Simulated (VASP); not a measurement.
# Li2Pd (P6/mmm) in VASP: notebook

Runs on Li2Pd. Level: r2SCAN. Tasks: single point.

All numbers are computed with VASP 6.6.1; they aren't measurements. Logs are shortened: lines on timing, memory, paths and dates and some standing lists are left out, and cuts for length are marked.

## Step 1: The crystal as given

It takes space group P6/mmm (No. 191, hexagonal). Conventional cell: a = 4.291 Å, b = 4.291 Å, c = 2.769 Å, α = 90.00°, β = 90.00°, γ = 120.00°. Around Li (site symmetry -6m2) lie 5 Li at 2.48 to 2.77 Å and 6 Pd at 2.84 Å. Pd (site symmetry 6/mmm) is surrounded by 2 Pd at 2.77 Å and 12 Li at 2.84 Å.

## Step 2: Single point, r2SCAN

POSCAR

```
Li2Pd
1.0
    4.2912254185      0.0000000000      0.0000000000
   -2.1456127092      3.7163109832      0.0000000000
    0.0000000000      0.0000000000      2.7686636760
Li Pd
2 1
Direct
    0.3333333333      0.6666666667      0.5000000000
    0.6666666667      0.3333333333      0.5000000000
    0.0000000000      0.0000000000      0.0000000000
```

INCAR.step1

```
ALGO = Normal ; EDIFF = 1E-4
ENCUT = 520 ; GGA = PE
ISMEAR = -1 ; LASPH = T
LCHARG = F ; LREAL = F
LWAVE = T ; NBANDS = 15
NELM = 60 ; PREC = Accurate
SIGMA = 0.15
```

INCAR.step2

```
ALGO = Normal ; EDIFF = 1E-7
ENCUT = 520 ; ISIF = 2
ISMEAR = -1 ; ISTART = 1
LASPH = T ; LCHARG = F
LMIXTAU = T ; LREAL = F
LWAVE = F ; METAGGA = R2SCAN
NBANDS = 15 ; NELM = 60
PREC = Accurate ; SIGMA = 0.15
```

KPOINTS

```
k-points
0
Gamma
  6 6 8
```

Potentials or basis: VASP PAW PBE potentials, release 64 (Li_sv, Pd).

Run with:

```
cat potpaw_PBE.64/Li_sv/POTCAR potpaw_PBE.64/Pd/POTCAR > POTCAR
cp INCAR.step1 INCAR
mpirun -np 1 vasp_std > vasp.out
cp INCAR.step2 INCAR
mpirun -np 1 vasp_std > vasp.out
```

OUTCAR:

```text
EDIFF = 1E-7
   ENCUT = 520
   ISIF = 2
   ISMEAR = -1
   ISTART = 1
   LASPH = T
   LREAL = F
   METAGGA = R2SCAN
   NELM = 60
   PREC = Accurate

 ion  position               nearest neighbor table
   1  0.333  0.667  0.500-   2 2.48   2 2.48   2 2.48   3 2.84   3 2.84   3 2.84   3 2.84   3 2.84
                             3 2.84
   2  0.667  0.333  0.500-   1 2.48   1 2.48   1 2.48   3 2.84   3 2.84   3 2.84   3 2.84   3 2.84
                             3 2.84
   3  0.000  0.000  0.000-   1 2.84   2 2.84   1 2.84   2 2.84   2 2.84   2 2.84   1 2.84   1 2.84
                             2 2.84   2 2.84   1 2.84   1 2.84

  LATTYP: Found a hexagonal cell.
 ALAT       =     4.2912254185
 C/A-ratio  =     0.6451918522

  Lattice vectors:

 A1 = (   4.2912254185,   0.0000000000,   0.0000000000)
 A2 = (  -2.1456127092,   3.7163109832,   0.0000000000)
 A3 = (   0.0000000000,   0.0000000000,   2.7686636760)

Analysis of symmetry for initial positions (statically):
=====================================================================
 Subroutine PRICEL returns:
 Original cell was already a primitive cell.

 Routine SETGRP: Setting up the symmetry group for a
 hexagonal supercell.

 Subroutine GETGRP returns: Found 24 space group operations
 (whereof 24 operations were pure point group operations)
 out of a pool of 24 trial point group operations.

The static configuration has the point symmetry D_6h.

Analysis of symmetry for dynamics (positions and initial velocities):
=====================================================================
 Subroutine PRICEL returns:
 Original cell was already a primitive cell.

 Routine SETGRP: Setting up the symmetry group for a
 hexagonal supercell.

 Subroutine GETGRP returns: Found 24 space group operations
 (whereof 24 operations were pure point group operations)
 out of a pool of 24 trial point group operations.

The dynamic configuration has the point symmetry D_6h.

 Subroutine INISYM returns: Found 24 space group operations
 (whereof 24 operations are pure point group operations),
 and found     1 'primitive' translations

----------------------------------------------------------------------------------------

                                     Primitive cell

  volume of cell :      44.1533

  direct lattice vectors                    reciprocal lattice vectors
     4.291225418  0.000000000  0.000000000     0.233033668  0.134542024  0.000000000
    -2.145612709  3.716310983  0.000000000     0.000000000  0.269084047  0.000000000
     0.000000000  0.000000000  2.768663676     0.000000000  0.000000000  0.361185076

  length of vectors
     4.291225418  4.291226074  2.768663676     0.269084088  0.269084047  0.361185076

  position of ions in fractional coordinates (direct lattice)
     0.333333333  0.666666667  0.500000000
     0.666666667  0.333333333  0.500000000
     0.000000000  0.000000000  0.000000000

  ion indices of the primitive-cell ions
   primitive index   ion index
                 1           1
                 2           2
                 3           3

----------------------------------------------------------------------------------------

 KPOINTS: k-points

Automatic generation of k-mesh.
 Grid dimensions read from file:
 generate k-points for:    6    6    8

 Generating k-lattice:

  Cartesian coordinates                     Fractional coordinates (reciprocal lattice)
     0.038838945  0.022423671  0.000000000     0.166666667  0.000000000  0.000000000
     0.000000000  0.044847341  0.000000000     0.000000000  0.166666667  0.000000000
     0.000000000  0.000000000  0.045148134     0.000000000  0.000000000  0.125000000

  Length of vectors
     0.044847348  0.044847341  0.045148134

  Shift w.r.t. Gamma in fractional coordinates (k-lattice)
     0.000000000  0.000000000  0.000000000

 Subroutine IBZKPT returns following result:
 ===========================================

 Found     35 irreducible k-points:

 Following reciprocal coordinates:
            Coordinates               Weight
  0.000000  0.000000  0.000000      1.000000
  0.166667 -0.000000  0.000000      6.000000
  0.333333 -0.000000  0.000000      6.000000
  0.500000 -0.000000  0.000000      3.000000
  0.166667  0.166667  0.000000      6.000000
  0.333333  0.166667  0.000000     12.000000
[... 16 lines left out ...]
  0.166667 -0.000000  0.375000     12.000000
  0.333333 -0.000000  0.375000     12.000000
 [... further k-points ...]
   k-points           NKPTS =     35   k-points in BZ     NKDIM =     35   number of bands    NBANDS=     15
   number of dos      NEDOS =    301   number of ions     NIONS =      3
   total plane-waves  NPLWV =  24576
   dimension x,y,z NGX =    32 NGY =   32 NGZ =   24
   dimension x,y,z NGXF=    64 NGYF=   64 NGZF=   48
   ions per type =               2   1
   NGX,Y,Z   is equivalent  to a cutoff of  12.40, 12.40, 14.41 a.u.
   NGXF,Y,Z  is equivalent  to a cutoff of  24.79, 24.79, 28.82 a.u.
 SYSTEM =  unknown system
   PREC   = accura    normal or accurate (medium, high low for compatibility)
   ISTART =      1    job   : 0-new  1-cont  2-samecut
   ICHARG =      0    charge: 1-file 2-atom 10-const
   ISPIN  =      1    spin polarized calculation?
   LNONCOLLINEAR =      F non collinear calculations
   LSORBIT =      F    spin-orbit coupling
   LASPH  =      T    aspherical Exc in radial PAW
   ENCUT  =  520.0 eV  38.22 Ry    6.18 a.u.   7.98  7.98  5.15*2*pi/ulx,y,z
   NELM   =     60;   NELMIN=  2; NELMDL=  0     # of ELM steps
   EDIFF  = 0.1E-06   stopping-criterion for ELM
   LREAL  =      F    real-space projection
   EDIFFG = 0.1E-05   stopping-criterion for IOM
   NSW    =      0    number of steps for IOM
   IBRION =     -1    ionic relax: 0-MD 1-quasi-New 2-CG
   NFREE  =      0    steps in history (QN), initial steepest desc. (CG)
   ISIF   =      2    stress and relaxation
   ISYM   =      2    0-nonsym 1-usesym 2-fastsym
   POTIM  = 0.5000    time-step for ionic-motion
   TEBEG  =    0.0;   TEEND  =   0.0 temperature during run
   PSTRESS=    0.0 pullay stress
   NELECT =      16.0000    total number of electrons
   NUPDOWN=      -1.0000    fix difference up-down
   EMIN   =  10.00;   EMAX   =-10.00  energy-range for DOS
   EFERMI =   0.00;   METHOD = LEGACY
   ISMEAR =    -1;   SIGMA  =   0.15  broadening in eV -4-tet -1-fermi 0-gaus
   EFERMI_NEDOS =   21; number of points for ismear=-14 and -15
   IALGO  =     38    algorithm
   IMIX   =      4    mixing-type and parameters
     AMIX     =   0.40;   BMIX     =  1.00
     AMIX_MAG =   1.60;   BMIX_MAG =  1.00
  volume/ion in A,a.u.               =      14.72        99.32
  Fermi-wavevector in a.u.,A,eV,Ry     =   1.167151  2.205595 18.534413  1.362241
  Thomas-Fermi vector in A             =   2.303655
   LORBIT       =      0    0 simple, 1 ext, 2 COOP (PROOUT), +10 PAW based schemes
   METAGGA = R2SCAN    functional components
   LHFCALC =     F    Hartree Fock is set to
   AEXX    =    0.0000 exact exchange contribution
   IVDW    =     0    specifies the selected vdW correction
   LEPSILON=     F    determine dielectric tensor
   LRPA    =     F    only Hartree local field effects (RPA)
 non-spin polarized calculation
  energy-cutoff  :      520.00
  volume of cell :       44.15
 maximum number of plane-waves:      1206
 NGX is ok and might be reduce to    32
   NGX = 15   NGY = 15   NGZ = 11

 number of electron      16.0000001 magnetization

 Free energy of the ion-electron system (eV)
  ---------------------------------------------------
  ext. energy  EPLUGINS =         0.00000000
  ---------------------------------------------------
  free energy    TOTEN  =       -28.78458082 eV

  energy without entropy =      -28.72835683  energy(sigma->0) =      -28.75646882

 E-fermi :   4.0037     XC(G=0): -10.3032

 val. band max:        3.9911924801   @ k =   0.5000  -0.0000   0.3750
 cond. band min:       4.0474521253   @ k =   0.5000  -0.0000   0.2500
 fundamental gap:      0.0562596452
 Fermi energy:         4.0037105649

 k-point     1 :       0.0000    0.0000    0.0000
  band No.  band energies     occupation
      1     -43.4837      2.00000
      2     -43.4039      2.00000
      3      -1.1574      2.00000
      4       0.5555      2.00000
      5       1.1842      2.00000
      6       1.1843      2.00000
      7       2.9896      1.99769
      8       2.9896      1.99769
      9       8.3661      0.00000
     10       8.3662      0.00000
     11       9.9447      0.00000
     12       9.9451      0.00000
     13      13.6382      0.00000
     14      14.6121      0.00000
     15      16.0825      0.00000

 k-point     2 :       0.1667   -0.0000    0.0000
  band No.  band energies     occupation
      1     -43.4789      2.00000
      2     -43.4087      2.00000
      3      -0.9377      2.00000
      4       0.6030      2.00000
      5       1.1783      2.00000
      6       1.3293      2.00000
      7       2.9688      1.99799
      8       2.9854      1.99775
      9       6.4957      0.00000
     10       7.0487      0.00000
     11      10.9162      0.00000
     12      11.6772      0.00000
     13      14.3026      0.00000
     14      15.7537      0.00000
     15      16.4839      0.00000
[... 365 lines left out ...]
      3       0.8241      2.00000
      4       1.1441      2.00000
      5       1.1779      2.00000
      6       1.8172      2.00000
      7       1.9433      2.00000
      8       3.3112      1.98042
      9       7.5222      0.00000
     10      10.0221      0.00000
     11      10.3348      0.00000
     12      12.2764      0.00000
     13      12.7681      0.00000
     14      13.5753      0.00000
     15      16.7085      0.00000

 k-point    24 :       0.3333   -0.0000    0.3750
  band No.  band energies     occupation
      1     -43.4505      2.00000
      2     -43.4063      2.00000
      3       0.8620      2.00000
      4       1.0489      2.00000
      5       1.4132      2.00000
      6       2.1420      1.99999
      7       2.1426      1.99999
      8       3.4788      1.94135
      9       6.1529      0.00000
     10       9.5038      0.00000
     11       9.5113      0.00000
     12      12.0130      0.00000
     13      12.7509      0.00000
     14      14.2990      0.00000
     15      16.0539      0.00000

 [... further k-points ...]

------------------------ aborting loop because EDIFF is reached ----------------------------------------

  FORCE on cell =-STRESS in cart. coord.  units (eV):
  Direction    XX          YY          ZZ          XY          YZ          ZX
  --------------------------------------------------------------------------------------
  -------------------------------------------------------------------------------------
  Total       -0.9166992     -0.9166996     -1.3098354     -0.0000000     -0.0000000      0.0000000
  in kB      -33.2639523    -33.2639659    -47.5295512     -0.0000000     -0.0000000      0.0000000
  external PRESSURE =     -38.0191564 kB  Pullay stress =       0.0000000 kB

 VOLUME and BASIS-vectors are now :
 -----------------------------------------------------------------------------
  energy-cutoff  :      520.00
  volume of cell :       44.15
      direct lattice vectors                 reciprocal lattice vectors
     4.291225418  0.000000000  0.000000000     0.233033668  0.134542024  0.000000000
    -2.145612709  3.716310983  0.000000000     0.000000000  0.269084047  0.000000000
     0.000000000  0.000000000  2.768663676     0.000000000  0.000000000  0.361185076

 POSITION                                       TOTAL-FORCE (eV/Angst)
 -----------------------------------------------------------------------------------
     -0.00000      2.47754      1.38433         0.000000     -0.000000      0.000000
      2.14561      1.23877      1.38433        -0.000000      0.000000      0.000000
      0.00000      0.00000      0.00000        -0.000000      0.000000      0.000000
 -----------------------------------------------------------------------------------
    total drift:                                0.000000     -0.000000      0.000000

  FREE ENERGIE OF THE ION-ELECTRON SYSTEM (eV)
  ---------------------------------------------------
  free  energy   TOTEN  =       -28.7845808207 eV

  energy  without entropy=      -28.7283568275  energy(sigma->0) =      -28.75646882
```

It took 44 s on 1 thread of Intel Xeon 6975P-C (Granite Rapids), shared host; peak memory 0.17 GiB.

What came out:

* Free energy: -28.7846 eV
* Band gap on the k mesh: none (metal or under the smearing width)

Caveat: the cutoff is under 1.25 times the usual one of these potentials, so pressure, stress and relaxed cells hold a basis-set (Pulay) error; the PAW data sets were made with another functional, which shifts forces and pressure a little.

## Step 3: Single point, r2SCAN

This run uses another cell than the first one, of 15.07 Å³/atom, 1.024 times its volume.

POSCAR

```
Li2Pd
1.0
    4.3250159862      0.0000000000      0.0000000000
   -2.1625079931      3.7455744793      0.0000000000
    0.0000000000      0.0000000000      2.7904650750
Li Pd
2 1
Direct
    0.3333333333      0.6666666667      0.5000000000
    0.6666666667      0.3333333333      0.5000000000
    0.0000000000      0.0000000000      0.0000000000
```

INCAR.step1

```
ALGO     = Normal         # electronic algorithm
EDIFF    = 1E-4           # SCF threshold, eV
ENCUT    = 520            # plane-wave cutoff, eV
GGA      = PE             # functional
ISMEAR   = -1             # smearing method
LASPH    = True           # aspherical terms in the spheres
LCHARG   = False          # write CHGCAR
LREAL    = False          # projectors in reciprocal space
LWAVE    = True           # write WAVECAR
NBANDS   = 15             # bands
NELM     = 60             # most SCF steps
PREC     = Accurate       # precision mode
SIGMA    = 0.15           # smearing width, eV
```

INCAR.step2

```
ALGO     = Normal         # electronic algorithm
EDIFF    = 1E-7           # SCF threshold, eV
ENCUT    = 520            # plane-wave cutoff, eV
ISIF     = 2              # what is computed and relaxed
ISMEAR   = -1             # smearing method
ISTART   = 1            
LASPH    = True           # aspherical terms in the spheres
LCHARG   = True           # write CHGCAR
LELF     = True           # ELF
LMIXTAU  = True         
LREAL    = False          # projectors in reciprocal space
LVHAR    = True         
LWAVE    = False          # write WAVECAR
METAGGA  = R2SCAN         # meta-GGA
NBANDS   = 15             # bands
NELM     = 60             # most SCF steps
PREC     = Accurate       # precision mode
SIGMA    = 0.15           # smearing width, eV
```

KPOINTS is that of step 2.

Potentials or basis: VASP PAW PBE potentials, release 64 (Li_sv, Pd).

Run with:

```
cat potpaw_PBE.64/Li_sv/POTCAR potpaw_PBE.64/Pd/POTCAR > POTCAR
cp INCAR.step1 INCAR
mpirun -np 1 vasp_std > vasp.out
cp INCAR.step2 INCAR
mpirun -np 1 vasp_std > vasp.out
```

Wall time 42 s (1 thread of Intel Xeon 6975P-C (Granite Rapids), shared host); peak memory 0.17 GiB.

The run converged. Its results:

```
Free energy            : -28.7587 eV
Band gap on the k mesh : none (metal or under the smearing width)
```

Levels at points of the mesh, in eV from the Fermi level:
| k point | band 5 | band 6 | band 7 | band 8 | band 9 | band 10 | band 11 | band 12 |
| --- | --- | --- | --- | --- | --- | --- | --- | --- |
| (0.00, 0.00, 0.00) | -2.74 | -2.74 | -1.00 | -1.00 | 4.32 | 4.32 | 5.85 | 5.85 |
| (0.50, 0.00, 0.00) | -2.03 | -1.69 | -1.60 | -1.08 | -1.02 | 1.08 | 7.12 | 12.74 |
| (0.00, 0.00, 0.50) | -2.95 | -1.99 | -1.99 | 0.83 | 1.74 | 7.22 | 7.22 | 8.00 |
| (0.50, 0.00, 0.50) | -2.39 | -1.66 | -1.04 | 0.91 | 1.51 | 3.87 | 6.97 | 7.37 |

Caveat: the cutoff is under 1.25 times the usual one of these potentials, so pressure, stress and relaxed cells hold a basis-set (Pulay) error; the PAW data sets were made with another functional, which shifts forces and pressure a little.

## Step 4: Single point, r2SCAN

This run uses another cell than the first one, of 15.42 Å³/atom, 1.048 times its volume.

POSCAR

```
Li2Pd
1.0
    4.3582866475      0.0000000000      0.0000000000
   -2.1791433237      3.7743877230      0.0000000000
    0.0000000000      0.0000000000      2.8119310345
Li Pd
2 1
Direct
    0.3333333333      0.6666666667      0.5000000000
    0.6666666667      0.3333333333      0.5000000000
    0.0000000000      0.0000000000      0.0000000000
```

INCAR.step1

```
PREC = Accurate
ENCUT = 520
ISMEAR = -1
SIGMA = 0.15
LREAL = F
LASPH = T
NELM = 80
NBANDS = 15
GGA = PE
ALGO = Normal
EDIFF = 1E-4
LWAVE = T
LCHARG = F
```

INCAR.step2

```
PREC = Accurate
ENCUT = 520
EDIFF = 1E-6
ISMEAR = -1
SIGMA = 0.15
LREAL = F
LASPH = T
NELM = 80
ALGO = Normal
ISIF = 2
LWAVE = F
LCHARG = F
METAGGA = R2SCAN
LMIXTAU = T
NBANDS = 15
ISTART = 1
```

KPOINTS

```
Automatic mesh
0
Gamma
  6 6 8
```

Run with:

```
cat potpaw_PBE.64/Li_sv/POTCAR potpaw_PBE.64/Pd/POTCAR > POTCAR
cp INCAR.step1 INCAR
mpirun -np 1 vasp_std > vasp.out
cp INCAR.step2 INCAR
mpirun -np 1 vasp_std > vasp.out
```

Run time: 39 s. Hardware: 1 thread of Intel Xeon 6975P-C (Granite Rapids), shared host; peak memory 0.18 GiB.

The run converged. Its results:

```yaml
Free_energy: -28.7274 eV
Band_gap_on_the_k_mesh: none (metal or under the smearing width)
```

Levels at points of the mesh, in eV from the Fermi level:
| k point | band 4 | band 5 | band 6 | band 7 | band 8 | band 9 | band 10 | band 11 | band 12 | band 13 |
| --- | --- | --- | --- | --- | --- | --- | --- | --- | --- | --- |
| (0.00, 0.00, 0.00) | -3.26 | -2.67 | -2.67 | -1.00 | -1.00 | 4.27 | 4.27 | 5.75 | 5.75 | 9.33 |
| (0.50, 0.00, 0.00) | -3.02 | -1.99 | -1.65 | -1.58 | -1.07 | -1.01 | 1.09 | 6.97 | 12.58 | 13.03 |
| (0.00, 0.00, 0.50) | -2.87 | -2.87 | -1.94 | -1.94 | 0.81 | 1.68 | 7.15 | 7.15 | 7.92 | 10.38 |
| (0.50, 0.00, 0.50) | -3.04 | -2.33 | -1.63 | -1.03 | 0.93 | 1.50 | 3.78 | 6.82 | 7.28 | 7.37 |

Caveat: the cutoff is under 1.25 times the usual one of these potentials, so pressure, stress and relaxed cells hold a basis-set (Pulay) error; the PAW data sets were made with another functional, which shifts forces and pressure a little.

## Step 5: The runs side by side

```tsv
cell	gap on the mesh (eV)
P6/mmm, 14.72 Å³/atom	none
P6/mmm, 15.07 Å³/atom	none
P6/mmm, 15.42 Å³/atom	none
```

Alike in all rows: task single point; level r2SCAN; potentials or basis VASP PAW PBE potentials, release 64 (Li_sv, Pd); no spin polarisation; k mesh 6 × 6 × 8; cutoff (eV) 520; smearing fermi-dirac 0.15 eV.

Every run on the cell as given and a fine mesh finds a metal.

Caveats: the cutoff is under 1.25 times the usual one of these potentials, so pressure, stress and relaxed cells hold a basis-set (Pulay) error; the PAW data sets were made with another functional, which shifts forces and pressure a little.

Absolute energies hang on the potentials; compare differences alone.
